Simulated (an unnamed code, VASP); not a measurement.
# LaBi (Fm-3m) in two plane-wave programs, part 2 of 2

Wanted: the spread between two codes on one cell, functional and k mesh. The cell is taken from a series of runs on this material, whose earlier steps may have relaxed, scaled, displaced or heated it; both programs get it as it stands.

VASP 6.6.1 and the unnamed code.

So far: The structure; the unnamed code: relaxation of cell and atoms, PBEsol.

**3. VASP: relaxation of cell and atoms, PBEsol**

Level of this step: VASP Kohn-Sham DFT of a periodic cell, PBEsol, VASP PAW PBE potentials, recommended; plane waves and PAW (La, Bi_d) (VASP).

The same cell, functional, mesh and smearing now go to VASP, with its own data sets.

Lines of VASP's logs that name or quote its potential files are left out.

INCAR

```
SYSTEM = LaBi
  ALGO = Normal
  EDIFF = 1E-7
  EDIFFG = -0.01
  ENCUT = 600
  GGA = PS
  IBRION = 2
  ISIF = 3
  ISMEAR = -1
  LASPH = .True.
  LCHARG = .False.
  LREAL = .False.
  LWAVE = .False.
  NELM = 80
  NSW = 80
  PREC = Accurate
  SIGMA = 0.05
```

POSCAR

```
LaBi
1.0
    0.0000000000      3.3315977000      3.3315977000
    3.3315977000      0.0000000000      3.3315977000
    3.3315977000      3.3315977000      0.0000000000
La Bi
1 1
Direct
    0.5000000000      0.5000000000      0.5000000000
    0.0000000000      0.0000000000      0.0000000000
```

KPOINTS

```
k-points
0
Gamma
  10 10 10
  0 0 0
```

Potentials, in the order of the species: La and Bi_d (PBE family, release 64).

Run with:

```console
> mpirun -np 1 vasp_std > vasp.out
```

Numbers of over 12 decimals in the logs are rounded to 6 here.

The log of the run:

```text
[banner, memory and clock lines left out]
POSCAR found type information on POSCAR LaBi
 POSCAR found :  2 types and       2 ions
|                                                                             |
|                                                                             |
|     You enforced a specific xc type in the INCAR file but a different       |
|     [... a line on the potential file left out ...]
|     I HOPE YOU KNOW WHAT YOU ARE DOING!                                     |
|                                                                             |

 LDA part: xc-table for (Slater+PW92), standard interpolation
 POSCAR, INCAR and KPOINTS ok, starting setup
 FFT: planning ... GRIDC
 FFT: planning ... GRID_SOFT
 FFT: planning ... GRID
 WAVECAR not read
 entering main loop
N       E                     dE             d eps       ncg     rms          rms(c)
DAV:   1     0.282716548481E+03    0.28272E+03   -0.12484E+04  1614   0.231E+03
DAV:   2     0.200285563049E+02   -0.26269E+03   -0.25970E+03  2238   0.415E+02
DAV:   3    -0.970064919082E+01   -0.29729E+02   -0.29201E+02  2359   0.185E+02
DAV:   4    -0.116722359923E+02   -0.19716E+01   -0.19614E+01  3051   0.372E+01
DAV:   5    -0.118149363264E+02   -0.14270E+00   -0.14268E+00  2260   0.722E+00    0.271E+00
DAV:   6    -0.117717731008E+02    0.43163E-01   -0.30314E-01  3099   0.400E+00    0.146E+00
DAV:   7    -0.117504217421E+02    0.21351E-01   -0.68570E-02  2564   0.296E+00    0.428E-01
DAV:   8    -0.117518527922E+02   -0.14311E-02   -0.67626E-03  2867   0.779E-01    0.211E-01
DAV:   9    -0.117530952045E+02   -0.12424E-02   -0.46467E-03  2524   0.485E-01    0.617E-02
DAV:  10    -0.117533583154E+02   -0.26311E-03   -0.94815E-04  3002   0.187E-01    0.471E-02
DAV:  11    -0.117534241259E+02   -0.65810E-04   -0.11332E-04  2708   0.593E-02    0.370E-02
DAV:  12    -0.117534978330E+02   -0.73707E-04   -0.35788E-04  2532   0.116E-01    0.852E-03
DAV:  13    -0.117535050026E+02   -0.71696E-05   -0.83536E-05  3036   0.504E-02    0.260E-03
DAV:  14    -0.117535051832E+02   -0.18057E-06   -0.56200E-06  2684   0.179E-02    0.315E-03
DAV:  15    -0.117535053092E+02   -0.12600E-06   -0.17685E-06  2660   0.104E-02    0.387E-04
DAV:  16    -0.117535053532E+02   -0.43969E-07   -0.99454E-08  2380   0.264E-03
   1 F= -.11753505E+02 E0= -.11752535E+02  d E =-.117535E+02
       N       E                     dE             d eps       ncg     rms          rms(c)
DAV:   1    -0.134497381083E+02   -0.16962E+01   -0.46819E+01  2242   0.894E+01    0.668E+00
DAV:   2    -0.120205039563E+02    0.14292E+01   -0.37940E+00  2376   0.329E+01    0.265E+00
DAV:   3    -0.117617169680E+02    0.25879E+00   -0.12261E+00  2358   0.143E+01    0.288E-01
DAV:   4    -0.117671142257E+02   -0.53973E-02   -0.70160E-02  2565   0.285E+00    0.207E-01
DAV:   5    -0.117692670998E+02   -0.21529E-02   -0.15881E-02  2670   0.118E+00    0.996E-02
DAV:   6    -0.117696706486E+02   -0.40355E-03   -0.29267E-03  2898   0.495E-01    0.718E-02
DAV:   7    -0.117698587277E+02   -0.18808E-03   -0.11478E-03  2770   0.308E-01    0.269E-02
DAV:   8    -0.117698385148E+02    0.20213E-04   -0.26190E-04  2666   0.138E-01    0.112E-02
DAV:   9    -0.117698417243E+02   -0.32095E-05   -0.27632E-05  2609   0.529E-02    0.363E-03
DAV:  10    -0.117698423099E+02   -0.58559E-06   -0.29059E-06  2906   0.158E-02    0.211E-03
DAV:  11    -0.117698421353E+02    0.17461E-06   -0.24205E-06  2626   0.139E-02    0.737E-04
DAV:  12    -0.117698418923E+02    0.24295E-06   -0.31698E-07  2540   0.494E-03    0.556E-04
DAV:  13    -0.117698419861E+02   -0.93753E-07   -0.31030E-08  1753   0.225E-03
   2 F= -.11769842E+02 E0= -.11768696E+02  d E =-.163366E-01
       N       E                     dE             d eps       ncg     rms          rms(c)
DAV:   1    -0.120238035169E+02   -0.25396E+00   -0.71947E+00  2282   0.379E+01    0.251E+00
DAV:   2    -0.118168755281E+02    0.20693E+00   -0.54448E-01  2545   0.117E+01    0.967E-01
DAV:   3    -0.117808752124E+02    0.36000E-01   -0.17111E-01  2383   0.561E+00    0.101E-01
DAV:   4    -0.117809562698E+02   -0.81057E-04   -0.55950E-03  2622   0.830E-01    0.833E-02
DAV:   5    -0.117810098556E+02   -0.53586E-04   -0.86657E-04  2705   0.257E-01    0.656E-02
DAV:   6    -0.117809057748E+02    0.10408E-03   -0.49922E-04  2765   0.197E-01    0.286E-02
DAV:   7    -0.117808784951E+02    0.27280E-04   -0.23044E-04  2832   0.113E-01    0.120E-02
DAV:   8    -0.117808790787E+02   -0.58362E-06   -0.59370E-05  2791   0.670E-02    0.666E-03
DAV:   9    -0.117808808937E+02   -0.18150E-05   -0.11889E-05  2674   0.266E-02    0.263E-03
DAV:  10    -0.117808808398E+02    0.53943E-07   -0.22862E-06  2832   0.118E-02    0.124E-03
DAV:  11    -0.117808811216E+02   -0.28188E-06   -0.90794E-07  2947   0.844E-03    0.627E-04
DAV:  12    -0.117808810709E+02    0.50698E-07   -0.76680E-08  1787   0.246E-03
   3 F= -.11780881E+02 E0= -.11779802E+02  d E =-.273757E-01
[... lines that VASP prints between these steps are left out, but for these:]
 reached required accuracy - stopping structural energy minimisation
```

OUTCAR, selected parts (step 3):

```text
 ion  position               nearest neighbor table
   1  0.500  0.500  0.500-   2 3.33   2 3.33   2 3.33   2 3.33   2 3.33   2 3.33
   2  0.000  0.000  0.000-   1 3.33   1 3.33   1 3.33   1 3.33   1 3.33   1 3.33

----------------------------------------------------------------------------------------

  volume of cell :      73.9584

  direct lattice vectors                    reciprocal lattice vectors
     0.000000000  3.331597700  3.331597700    -0.150078144  0.150078144  0.150078144
     3.331597700  0.000000000  3.331597700     0.150078144 -0.150078144  0.150078144
     3.331597700  3.331597700  0.000000000     0.150078144  0.150078144 -0.150078144

 Following reciprocal coordinates:
            Coordinates               Weight
  0.000000  0.000000  0.000000      1.000000
  0.100000  0.000000  0.000000      8.000000
  0.200000  0.000000  0.000000      8.000000
  0.300000  0.000000  0.000000      8.000000
  0.400000  0.000000  0.000000      8.000000
  0.500000  0.000000  0.000000      4.000000
  0.100000  0.100000  0.000000      6.000000
  0.200000  0.100000  0.000000     24.000000
  0.300000  0.100000  0.000000     24.000000
  0.400000  0.100000  0.000000     24.000000
  0.500000  0.100000  0.000000     24.000000
 -0.400000  0.100000  0.000000     24.000000
 -0.300000  0.100000  0.000000     24.000000
 -0.200000  0.100000  0.000000     24.000000
 -0.100000  0.100000  0.000000     12.000000
  0.200000  0.200000  0.000000      6.000000
  0.300000  0.200000  0.000000     24.000000
  0.400000  0.200000  0.000000     24.000000
  0.500000  0.200000  0.000000     24.000000
 -0.400000  0.200000  0.000000     24.000000
 -0.300000  0.200000  0.000000     24.000000
 -0.200000  0.200000  0.000000     12.000000
  0.300000  0.300000  0.000000      6.000000
  0.400000  0.300000  0.000000     24.000000
 [... further k-points ...]
   k-points           NKPTS =     47   k-points in BZ     NKDIM =     47   number of bands    NBANDS=     17
[...]
3     -14.7868      2.00000
      4     -14.7231      2.00000
      5     -14.7188      2.00000
      6     -14.7185      2.00000
      7      -9.7158      2.00000
      8      -9.4654      2.00000
      9      -9.4129      2.00000
     10      -2.8793      2.00000
     11       4.1536      2.00000
     12       5.4023      2.00000
     13       5.6326      2.00000
     14       8.3583      0.00000
     15       8.6465      0.00000
     16       8.8363      0.00000
     17       8.9953      0.00000

 k-point    14 :      -0.2000    0.1000    0.0000
  band No.  band energies     occupation
      1     -25.8094      2.00000
      2     -14.7906      2.00000
      3     -14.7821      2.00000
      4     -14.7235      2.00000
      5     -14.7208      2.00000
      6     -14.7202      2.00000
      7      -9.6199      2.00000
      8      -9.4751      2.00000
      9      -9.4199      2.00000
     10      -3.1649      2.00000
     11       4.8663      2.00000
     12       5.7683      2.00000
     13       6.0987      2.00000
     14       8.2415      0.00000
     15       8.3935      0.00000
     16       8.7356      0.00000
     17       8.9498      0.00000

 k-point    15 :      -0.1000    0.1000    0.0000
  band No.  band energies     occupation
      1     -25.8140      2.00000
      2     -14.7845      2.00000
      3     -14.7791      2.00000
      4     -14.7237      2.00000
      5     -14.7224      2.00000
      6     -14.7219      2.00000
      7      -9.5320      2.00000
      8      -9.4701      2.00000
      9      -9.4341      2.00000
     10      -3.4242      2.00000
     11       5.7294      2.00000
     12       6.2790      1.99999
     13       6.5850      1.99422
     14       8.1816      0.00000
     15       8.1905      0.00000
     16       8.4903      0.00000
     17       8.9080      0.00000

 k-point    16 :       0.2000    0.2000    0.0000
  band No.  band energies     occupation
      1     -25.8106      2.00000
      2     -14.7888      2.00000
      3     -14.7755      2.00000
      4     -14.7251      2.00000
      5     -14.7200      2.00000
      6     -14.7200      2.00000
      7      -9.5376      2.00000
      8      -9.4833      2.00000
      9      -9.4833      2.00000
     10      -3.2940      2.00000
     11       4.9452      2.00000
     12       6.6055      1.99130
     13       6.6055      1.99130
     14       7.3364      0.00021
     15       8.7544      0.00000
     16       8.7544      0.00000
     17       8.8807      0.00000

 [... further k-points ...]

------------------------ aborting loop because EDIFF is reached ----------------------------------------

  FORCE on cell =-STRESS in cart. coord.  units (eV):
  Direction    XX          YY          ZZ          XY          YZ          ZX
  --------------------------------------------------------------------------------------
  augment    88.59771    88.59771    88.59771     0.00000     0.00000     0.00000
  -------------------------------------------------------------------------------------
  Total       -0.0019076     -0.0019076     -0.0019076      0.0000000      0.0000000      0.0000000
  in kB       -0.0434120     -0.0434120     -0.0434120      0.0000000      0.0000000      0.0000000
  external PRESSURE =      -0.0434120 kB  Pullay stress =       0.0000000 kB

 VOLUME and BASIS-vectors are now :
 -----------------------------------------------------------------------------
  energy-cutoff  :      600.00
  volume of cell :       70.40
      direct lattice vectors                 reciprocal lattice vectors
    -0.000000000  3.277303849  3.277303849    -0.152564432  0.152564432  0.152564432
     3.277303849  0.000000000  3.277303849     0.152564432 -0.152564432  0.152564432
     3.277303849  3.277303849  0.000000000     0.152564432  0.152564432 -0.152564432

 POSITION                                       TOTAL-FORCE (eV/Angst)
 -----------------------------------------------------------------------------------
      3.27730      3.27730      3.27730         0.000000     -0.000000      0.000000
      0.00000      0.00000      0.00000        -0.000000      0.000000     -0.000000
 -----------------------------------------------------------------------------------
    total drift:                                0.000000     -0.000000     -0.000000

  FREE ENERGIE OF THE ION-ELECTRON SYSTEM (eV)
  ---------------------------------------------------
  free  energy   TOTEN  =       -11.7808810709 eV

  energy  without entropy=      -11.7787226254  energy(sigma->0) =      -11.77980185

 reached required accuracy - stopping structural energy minimisation

[... 8 further parts left out ...]
```

CONTCAR:

```
LaBi
   1.00000000000000
    -0.0000000000000000    3.2773038493336966    3.2773038493336966
     3.2773038493336966    0.0000000000000000    3.2773038493336966
     3.2773038493336966    3.2773038493336966    0.0000000000000000
  La              Bi
     1     1
Direct
     0.5000000000000000    0.5000000000000000    0.5000000000000000
     0.0000000000000000    0.0000000000000000    0.0000000000000000
```

**4. Comparison**

Known differences besides the potentials themselves: the cutoff is 420 eV in the unnamed code and 600 eV in VASP; the unnamed code makes its cores anew for this functional, VASP keeps those of its PBE data sets; the unnamed code adds a Pulay correction to the stress that steers its cell, VASP none. Total energies have different zeros and are not compared.

Compared:

| quantity | unnamed code | VASP | difference |
| --- | --- | --- | --- |
| volume (Å³) | 70.49 | 70.40 | +0.13 % |
| edge a after relaxation, in the typed setting (Å) | 4.637 | 4.635 | +0.04 % |

**5. Results**

| Property | Result |
| --- | --- |
| difference in volume (relaxation of cell and atoms, PBEsol) | 0.13 % |

In words: The difference in volume is 0.13 % (relaxation of cell and atoms, PBEsol), within the 1.2 % picked in this series as the mark of a large difference, as far as the stopping tolerances let one tell. Such differences can come from data sets, numerical settings and the points named under the comparisons, not from the functional's error against experiment.

[Lines on the potential files, build, host, timing and source positions are cut from VASP's logs without a mark.]

[Logs are printed without paths, hosts, clocks, repeated set-up lines and the standing remarks that a program may print on its own settings, such as how far it seeks lower states.]

[Hosts, paths, dates, database ids (printed as entryN), source tags and the programs' standing remarks are cut or masked in the printed files.]

[VASP runs that did not converge can be left out without a line of their own.]
